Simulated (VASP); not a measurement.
# CsCdCl3 (Pm-3m) in VASP: single point with r2SCAN

Aim: the single point of CsCdCl3 with r2SCAN.

All numbers are computed with VASP 6.6.1; they aren't measurements. Logs are shortened: lines on timing, memory, paths and dates and some standing lists are left out, and cuts for length are marked.

## (1) The cell of the first run

The structure is cubic, space group Pm-3m (No. 221). Conventional cell: a = 5.200 Å, b = 5.200 Å, c = 5.200 Å, α = 90.00°, β = 90.00°, γ = 90.00°. Cs (site symmetry m-3m) has 12 Cl at 3.68 Å and 8 Cd at 4.50 Å within 4.8 Å. Within 3.4 Å of Cd (site symmetry m-3m) lie 6 Cl at 2.60 Å. Within 3.4 Å of Cl (site symmetry 4/mmm) lie 2 Cd at 2.60 Å.

## (2) Single point, r2SCAN

POSCAR

```
CsCdCl3
1.0
    5.2000000000      0.0000000000      0.0000000000
    0.0000000000      5.2000000000      0.0000000000
    0.0000000000      0.0000000000      5.2000000000
Cs Cd Cl
1 1 3
Direct
    0.0000000000      0.0000000000      0.0000000000
    0.5000000000      0.5000000000      0.5000000000
    0.0000000000      0.5000000000      0.5000000000
    0.5000000000      0.0000000000      0.5000000000
    0.5000000000      0.5000000000      0.0000000000
```

INCAR.step1

```
  PREC = Accurate
  ENCUT = 520
  ISMEAR = 0
  SIGMA = 0.05
  LREAL = False
  LASPH = True
  NELM = 80
  NBANDS = 29
  GGA = PE
  ALGO = Normal
  EDIFF = 1E-4
  LWAVE = True
  LCHARG = False
```

INCAR.step2

```
  PREC = Accurate
  ENCUT = 520
  EDIFF = 1E-6
  ISMEAR = 0
  SIGMA = 0.05
  LREAL = False
  LASPH = True
  NELM = 80
  ALGO = Normal
  ISIF = 2
  LWAVE = False
  LCHARG = True
  METAGGA = R2SCAN
  LMIXTAU = True
  LELF = True
  LVHAR = True
  NBANDS = 29
  ISTART = 1
```

KPOINTS

```
Automatic mesh
0
Gamma
  6 6 6
```

Potentials or basis: VASP PAW PBE potentials, release 64 (Cs_sv, Cd, Cl).

On the command line:

```bash
cat potpaw_PBE.64/Cs_sv/POTCAR potpaw_PBE.64/Cd/POTCAR potpaw_PBE.64/Cl/POTCAR > POTCAR
cp INCAR.step1 INCAR
mpirun -np 1 vasp_std > vasp.out
cp INCAR.step2 INCAR
mpirun -np 1 vasp_std > vasp.out
```

OUTCAR:

```text
PREC = Accurate
   ENCUT = 520
   EDIFF = 1E-6
   ISMEAR = 0
   LREAL = False
   LASPH = True
   NELM = 80
   ISIF = 2
   METAGGA = R2SCAN
   ISTART = 1

 ion  position               nearest neighbor table
   1  0.000  0.000  0.000-
   2  0.500  0.500  0.500-   3 2.60   4 2.60   5 2.60   5 2.60   4 2.60   3 2.60
   3  0.000  0.500  0.500-   2 2.60   2 2.60
   4  0.500  0.000  0.500-   2 2.60   2 2.60
   5  0.500  0.500  0.000-   2 2.60   2 2.60

  LATTYP: Found a simple cubic cell.
 ALAT       =     5.2000000000

  Lattice vectors:

 A1 = (   5.2000000000,   0.0000000000,   0.0000000000)
 A2 = (   0.0000000000,   5.2000000000,   0.0000000000)
 A3 = (   0.0000000000,   0.0000000000,   5.2000000000)

Analysis of symmetry for initial positions (statically):
=====================================================================
 Subroutine PRICEL returns:
 Original cell was already a primitive cell.

 Routine SETGRP: Setting up the symmetry group for a
 simple cubic supercell.

 Subroutine GETGRP returns: Found 48 space group operations
 (whereof 48 operations were pure point group operations)
 out of a pool of 48 trial point group operations.

The static configuration has the point symmetry O_h .

Analysis of symmetry for dynamics (positions and initial velocities):
=====================================================================
 Subroutine PRICEL returns:
 Original cell was already a primitive cell.

 Routine SETGRP: Setting up the symmetry group for a
 simple cubic supercell.

 Subroutine GETGRP returns: Found 48 space group operations
 (whereof 48 operations were pure point group operations)
 out of a pool of 48 trial point group operations.

The dynamic configuration has the point symmetry O_h .

 Subroutine INISYM returns: Found 48 space group operations
 (whereof 48 operations are pure point group operations),
 and found     1 'primitive' translations

----------------------------------------------------------------------------------------

                                     Primitive cell

  volume of cell :     140.6080

  direct lattice vectors                    reciprocal lattice vectors
[... 83 lines left out ...]
   LNONCOLLINEAR =      F non collinear calculations
   LSORBIT =      F    spin-orbit coupling
   LASPH  =      T    aspherical Exc in radial PAW
   ENCUT  =  520.0 eV  38.22 Ry    6.18 a.u.   9.67  9.67  9.67*2*pi/ulx,y,z
   NELM   =     80;   NELMIN=  2; NELMDL=  0     # of ELM steps
   EDIFF  = 0.1E-05   stopping-criterion for ELM
   LREAL  =      F    real-space projection
   EDIFFG = 0.1E-04   stopping-criterion for IOM
   NSW    =      0    number of steps for IOM
   IBRION =     -1    ionic relax: 0-MD 1-quasi-New 2-CG
   NFREE  =      0    steps in history (QN), initial steepest desc. (CG)
   ISIF   =      2    stress and relaxation
   ISYM   =      2    0-nonsym 1-usesym 2-fastsym
   POTIM  = 0.5000    time-step for ionic-motion
   TEBEG  =    0.0;   TEEND  =   0.0 temperature during run
   PSTRESS=    0.0 pullay stress
   NELECT =      42.0000    total number of electrons
   NUPDOWN=      -1.0000    fix difference up-down
   EMIN   =  10.00;   EMAX   =-10.00  energy-range for DOS
   EFERMI =   0.00;   METHOD = LEGACY
   ISMEAR =     0;   SIGMA  =   0.05  broadening in eV -4-tet -1-fermi 0-gaus
   EFERMI_NEDOS =   21; number of points for ismear=-14 and -15
   IALGO  =     38    algorithm
   IMIX   =      4    mixing-type and parameters
     AMIX     =   0.40;   BMIX     =  1.00
     AMIX_MAG =   1.60;   BMIX_MAG =  1.00
  volume/ion in A,a.u.               =      28.12       189.77
  Fermi-wavevector in a.u.,A,eV,Ry     =   1.094346  2.068014 16.294239  1.197593
  Thomas-Fermi vector in A             =   2.230649
   LORBIT       =      0    0 simple, 1 ext, 2 COOP (PROOUT), +10 PAW based schemes
   METAGGA = R2SCAN    functional components
   LHFCALC =     F    Hartree Fock is set to
   AEXX    =    0.0000 exact exchange contribution
   IVDW    =     0    specifies the selected vdW correction
   LEPSILON=     F    determine dielectric tensor
   LRPA    =     F    only Hartree local field effects (RPA)
 non-spin polarized calculation
 Gauss-broadening in eV      SIGMA  =   0.05
  energy-cutoff  :      520.00
  volume of cell :      140.61
 maximum number of plane-waves:      3840
 NGX is ok and might be reduce to    40
   NGX = 19   NGY = 19   NGZ = 19

 number of electron      42.0000002 magnetization

 Free energy of the ion-electron system (eV)
  ---------------------------------------------------
  ext. energy  EPLUGINS =         0.00000000
  ---------------------------------------------------
  free energy    TOTEN  =       -72.07722278 eV

  energy without entropy =      -72.07722278  energy(sigma->0) =      -72.07722278

 E-fermi :  -0.0169     XC(G=0):  -9.1772

 val. band max:       -0.3054936368   @ k =   0.5000   0.5000   0.5000
 cond. band min:       2.2153393733   @ k =   0.0000   0.0000   0.0000
 fundamental gap:      2.5208330101
 Fermi energy:        -0.0168513528

 k-point     1 :       0.0000    0.0000    0.0000
  band No.  band energies     occupation
      1     -19.7678      2.00000
      2     -14.5038      2.00000
      3     -13.9681      2.00000
      4     -13.9681      2.00000
      5      -6.9355      2.00000
      6      -6.9355      2.00000
[... 629 lines left out ...]
     28       9.1253      0.00000
     29       9.1253      0.00000

------------------------ aborting loop because EDIFF is reached ----------------------------------------

  FORCE on cell =-STRESS in cart. coord.  units (eV):
  Direction    XX          YY          ZZ          XY          YZ          ZX
  --------------------------------------------------------------------------------------
  -------------------------------------------------------------------------------------
  Total        1.2606620      1.2606620      1.2606620      0.0000000      0.0000000      0.0000000
  in kB       14.3647872     14.3647872     14.3647872      0.0000000      0.0000000      0.0000000
  external PRESSURE =      14.3647872 kB  Pullay stress =       0.0000000 kB

 VOLUME and BASIS-vectors are now :
 -----------------------------------------------------------------------------
  energy-cutoff  :      520.00
  volume of cell :      140.61
      direct lattice vectors                 reciprocal lattice vectors
     5.200000000  0.000000000  0.000000000     0.192307692  0.000000000  0.000000000
     0.000000000  5.200000000  0.000000000     0.000000000  0.192307692  0.000000000
     0.000000000  0.000000000  5.200000000     0.000000000  0.000000000  0.192307692

 POSITION                                       TOTAL-FORCE (eV/Angst)
 -----------------------------------------------------------------------------------
      0.00000      0.00000      0.00000         0.000000      0.000000      0.000000
      2.60000      2.60000      2.60000         0.000000      0.000000      0.000000
      0.00000      2.60000      2.60000         0.000000      0.000000      0.000000
      2.60000      0.00000      2.60000         0.000000      0.000000      0.000000
      2.60000      2.60000      0.00000         0.000000      0.000000      0.000000
 -----------------------------------------------------------------------------------
    total drift:                                0.000000      0.000000     -0.000000

  FREE ENERGIE OF THE ION-ELECTRON SYSTEM (eV)
  ---------------------------------------------------
  free  energy   TOTEN  =       -72.0772227796 eV

  energy  without entropy=      -72.0772227796  energy(sigma->0) =      -72.07722278
```

OUTCAR.step1:

```text
PREC = Accurate
   ENCUT = 520
   ISMEAR = 0
   LREAL = False
   LASPH = True
[... 865 lines left out ...]
      2.60000      2.60000      2.60000         0.000000      0.000000      0.000000
      0.00000      2.60000      2.60000         0.000000      0.000000      0.000000
      2.60000      0.00000      2.60000         0.000000      0.000000      0.000000
      2.60000      2.60000      0.00000         0.000000      0.000000      0.000000
 -----------------------------------------------------------------------------------
    total drift:                                0.000000      0.000000     -0.000000

  FREE ENERGIE OF THE ION-ELECTRON SYSTEM (eV)
  ---------------------------------------------------
  free  energy   TOTEN  =       -14.4147051503 eV

  energy  without entropy=      -14.4147051503  energy(sigma->0) =      -14.41470515
```

It took 2.9 min on 1 thread of Intel Xeon Platinum 8559C (Emerald Rapids), shared host; peak memory 0.3 GiB.

Results:

```yaml
Free_energy: -72.0772 eV
Pressure: 1.4 GPa
Band_gap_on_the_k_mesh: 2.52 eV (least direct gap 3.12 eV)
```

Caveat: the PAW data sets were made with another functional, which shifts forces and pressure a little; spin-orbit coupling is left out, which moves the levels of the heavy elements.
